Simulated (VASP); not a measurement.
# What goes wrong when the modes of SnS (Herzenbergite) are computed with a bad input

Aim: see how common mistakes in a phonon run show up, on SnS (Herzenbergite). The starting structure is a measured crystal structure from the Crystallography Open Database.

Program: VASP 6.6.1. Level of theory: Kohn-Sham DFT with plane waves and PAW; LDA. Results are calculated unless marked as measured.

The database entry behind the starting cell is an old determination (1935), so it need not match the best structure at ambient conditions.

### Step 1. Starting point

The structure is orthorhombic, space group Pnma (No. 62). The conventional cell has a = 11.180 Å, b = 3.980 Å, c = 4.330 Å, α = 90.00°, β = 90.00°, γ = 90.00°. Nearest to Sn lie 3 S at 2.62 to 2.68 Å. Nearest to S lie 3 Sn at 2.62 to 2.68 Å. Farther neighbours and most contacts between anions are not listed.

### Step 2. Reference modes

The cell comes from a relaxation at this level, not shown (182.17 Å³).

INCAR reads:

```
SYSTEM = SnS
PREC = Accurate
ENCUT = 450
EDIFF = 1E-08
NELM = 100
ISMEAR = 0
SIGMA = 0.03
LREAL = .FALSE.
ALGO = Normal
GGA = CA
NBANDS = 49
LORBIT = 11
LWAVE = .FALSE.
LCHARG = .FALSE.
KPAR = 8
IBRION = 6
NFREE = 2
POTIM = 0.015
NSW = 1
ISIF = 2
```

POSCAR reads:

```
SnS
1.0
   11.0086773205      0.0000000000      0.0000000000
    0.0000000000      3.9570691218      0.0000000000
    0.0000000000      0.0000000000      4.1817333724
Sn S
4 4
Direct
    0.3820249209      0.7500000000      0.6061589705
    0.8820249209      0.7500000000      0.8938410295
    0.6179750791      0.2500000000      0.3938410295
    0.1179750791      0.2500000000      0.1061589705
    0.3531682197      0.2500000000      0.0231424634
    0.8531682197      0.2500000000      0.4768575366
    0.6468317803      0.7500000000      0.9768575366
    0.1468317803      0.7500000000      0.5231424634
```

KPOINTS reads:

```
Automatic mesh
0
Gamma
2 6 6
0 0 0
```

Potentials, in the order of the species: Sn_d and S (LDA family, release 64).

Command:

```bash
$ mpirun -np 8 vasp_std
```

The program printed:

```text
[banner, memory and clock lines left out]
running    8 mpi-ranks, on    1 nodes
 distrk:  each k-point on    1 cores,    8 groups
 distr:  one band on    1 cores,    1 groups

 POSCAR found type information on POSCAR SnS
 POSCAR found :  2 types and       8 ions
|                                                                             |
|           W    W    AA    RRRRR   N    N  II  N    N   GGGG   !!!           |
|           W    W   A  A   R    R  NN   N  II  NN   N  G    G  !!!           |
|           W    W  A    A  R    R  N N  N  II  N N  N  G       !!!           |
|           W WW W  AAAAAA  RRRRR   N  N N  II  N  N N  G  GGG   !            |
|           WW  WW  A    A  R   R   N   NN  II  N   NN  G    G                |
|           W    W  A    A  R    R  N    N  II  N    N   GGGG   !!!           |
|                                                                             |
|     For optimal performance we recommend to set                             |
|       NCORE = 2 up to number-of-cores-per-socket                            |
|     NCORE specifies how many cores store one orbital (NPAR=cpu/NCORE).      |
|     This setting can greatly improve the performance of VASP for DFT.       |
|     The default, NCORE=1 might be grossly inefficient on modern             |
|     multi-core architectures or massively parallel machines. Do your        |
|     Unfortunately you need to use the default for GW and RPA                |
|     calculations (for HF NCORE is supported but not extensively tested      |
|     yet).                                                                   |
|                                                                             |

 LDA part: xc-table for (Slater(with rela. corr.)+CA(PZ))
 , standard interpolation
 POSCAR, INCAR and KPOINTS ok, starting setup
 FFT: planning ... GRIDC
 FFT: planning ... GRID_SOFT
 FFT: planning ... GRID
 WAVECAR not read
 entering main loop
       N       E                     dE             d eps       ncg     rms          rms(c)
DAV:   1     0.865675814533E+03    0.86568E+03   -0.34330E+04  3409   0.206E+03
DAV:   2     0.111936310384E+03   -0.75374E+03   -0.72913E+03  3152   0.599E+02
DAV:   3    -0.311425336883E+02   -0.14308E+03   -0.13633E+03  3776   0.207E+02
DAV:   4    -0.412905727807E+02   -0.10148E+02   -0.99860E+01  3699   0.562E+01
DAV:   5    -0.416811649165E+02   -0.39059E+00   -0.38974E+00  3947   0.115E+01    0.122E+01
DAV:   6    -0.405181115249E+02    0.11631E+01   -0.24149E+00  4339   0.790E+00    0.801E+00
DAV:   7    -0.404861154582E+02    0.31996E-01   -0.86366E-01  4138   0.338E+00    0.225E+00
DAV:   8    -0.404677940131E+02    0.18321E-01   -0.11397E-01  4240   0.203E+00    0.474E-01
DAV:   9    -0.404674818287E+02    0.31218E-03   -0.11998E-02  3866   0.626E-01    0.121E-01
DAV:  10    -0.404674918451E+02   -0.10016E-04   -0.90671E-04  4318   0.153E-01    0.760E-02
DAV:  11    -0.404674986307E+02   -0.67856E-05   -0.19053E-04  4401   0.700E-02    0.281E-02
DAV:  12    -0.404674918026E+02    0.68281E-05   -0.38482E-05  4270   0.312E-02    0.871E-03
DAV:  13    -0.404674921375E+02   -0.33487E-06   -0.36632E-06  4178   0.110E-02    0.301E-03
DAV:  14    -0.404674920109E+02    0.12659E-06   -0.37415E-07  4187   0.465E-03    0.150E-03
DAV:  15    -0.404674920098E+02    0.11532E-08   -0.20593E-07  3331   0.181E-03    0.816E-04
DAV:  16    -0.404674920073E+02    0.24302E-08   -0.12528E-08  2164   0.861E-04
   1 F= -.40467492E+02 E0= -.40467492E+02  d E =-.629334E-24
[... from here on, the cycles between the ionic steps are left out ...]
   2 F= -.40466829E+02 E0= -.40466829E+02  d E =-.703342E-21
   3 F= -.40466851E+02 E0= -.40466851E+02  d E =-.709195E-23
   4 F= -.40467221E+02 E0= -.40467221E+02  d E =-.511245E-24
   5 F= -.40467221E+02 E0= -.40467221E+02  d E =-.770824E-24
   6 F= -.40467126E+02 E0= -.40467126E+02  d E =-.645580E-24
   7 F= -.40467120E+02 E0= -.40467120E+02  d E =-.224664E-23
   8 F= -.40466914E+02 E0= -.40466914E+02  d E =-.359911E-21
   9 F= -.40466872E+02 E0= -.40466872E+02  d E =-.131594E-22
  10 F= -.40467116E+02 E0= -.40467116E+02  d E =-.867156E-24
  11 F= -.40467116E+02 E0= -.40467116E+02  d E =-.477141E-24
  12 F= -.40467024E+02 E0= -.40467024E+02  d E =-.145946E-23
 Finite differences progress:
  Degree of freedom:   6/  6
  Displacement:        1/  2
  Total:              11/ 12
 bond charge predicted
       N       E                     dE             d eps       ncg     rms          rms(c)
DAV:   1    -0.404634676498E+02    0.35560E-02   -0.92941E-01  3185   0.237E+00    0.467E-01
DAV:   2    -0.404671446457E+02   -0.36770E-02   -0.40174E-02  4105   0.887E-01    0.112E-01
DAV:   3    -0.404671117589E+02    0.32887E-04   -0.13850E-03  4188   0.211E-01    0.844E-02
DAV:   4    -0.404670283160E+02    0.83443E-04   -0.30235E-04  4208   0.819E-02    0.349E-02
DAV:   5    -0.404670361214E+02   -0.78054E-05   -0.87135E-05  3337   0.468E-02    0.127E-02
DAV:   6    -0.404670354905E+02    0.63093E-06   -0.31864E-06  4839   0.144E-02    0.808E-03
DAV:   7    -0.404670345516E+02    0.93891E-06   -0.57068E-06  3678   0.924E-03    0.312E-03
DAV:   8    -0.404670345180E+02    0.33597E-07   -0.10235E-06  3430   0.498E-03    0.365E-03
DAV:   9    -0.404670345056E+02    0.12356E-07   -0.88328E-08  3152   0.148E-03    0.212E-03
DAV:  10    -0.404670345007E+02    0.49004E-08   -0.10563E-08  2199   0.844E-04
  13 F= -.40467035E+02 E0= -.40467035E+02  d E =-.422827E-24
 Finite differences progress:
  Degree of freedom:   6/  6
  Displacement:        2/  2
  Total:              12/ 12
```

The job ended after 2.7 min (8 MPI ranks of Intel Xeon 6975P-C (Granite Rapids), shared host; peak memory 4.2 GiB; 22 min of CPU time).

Lines that name or quote the potential files are left out of all logs, and their timing lines are given in words.

(Continued in part 2 of 3.)

[Lines on the potential files, build, host, timing and source positions are cut from VASP's logs without a mark.]

[Logs are printed without paths, hosts, clocks, repeated set-up lines and the standing remarks that a program may print on its own settings, such as how far it seeks lower states.]

[Hosts, paths, dates, database ids (printed as entryN), source tags and the programs' standing remarks are cut or masked in the printed files.]
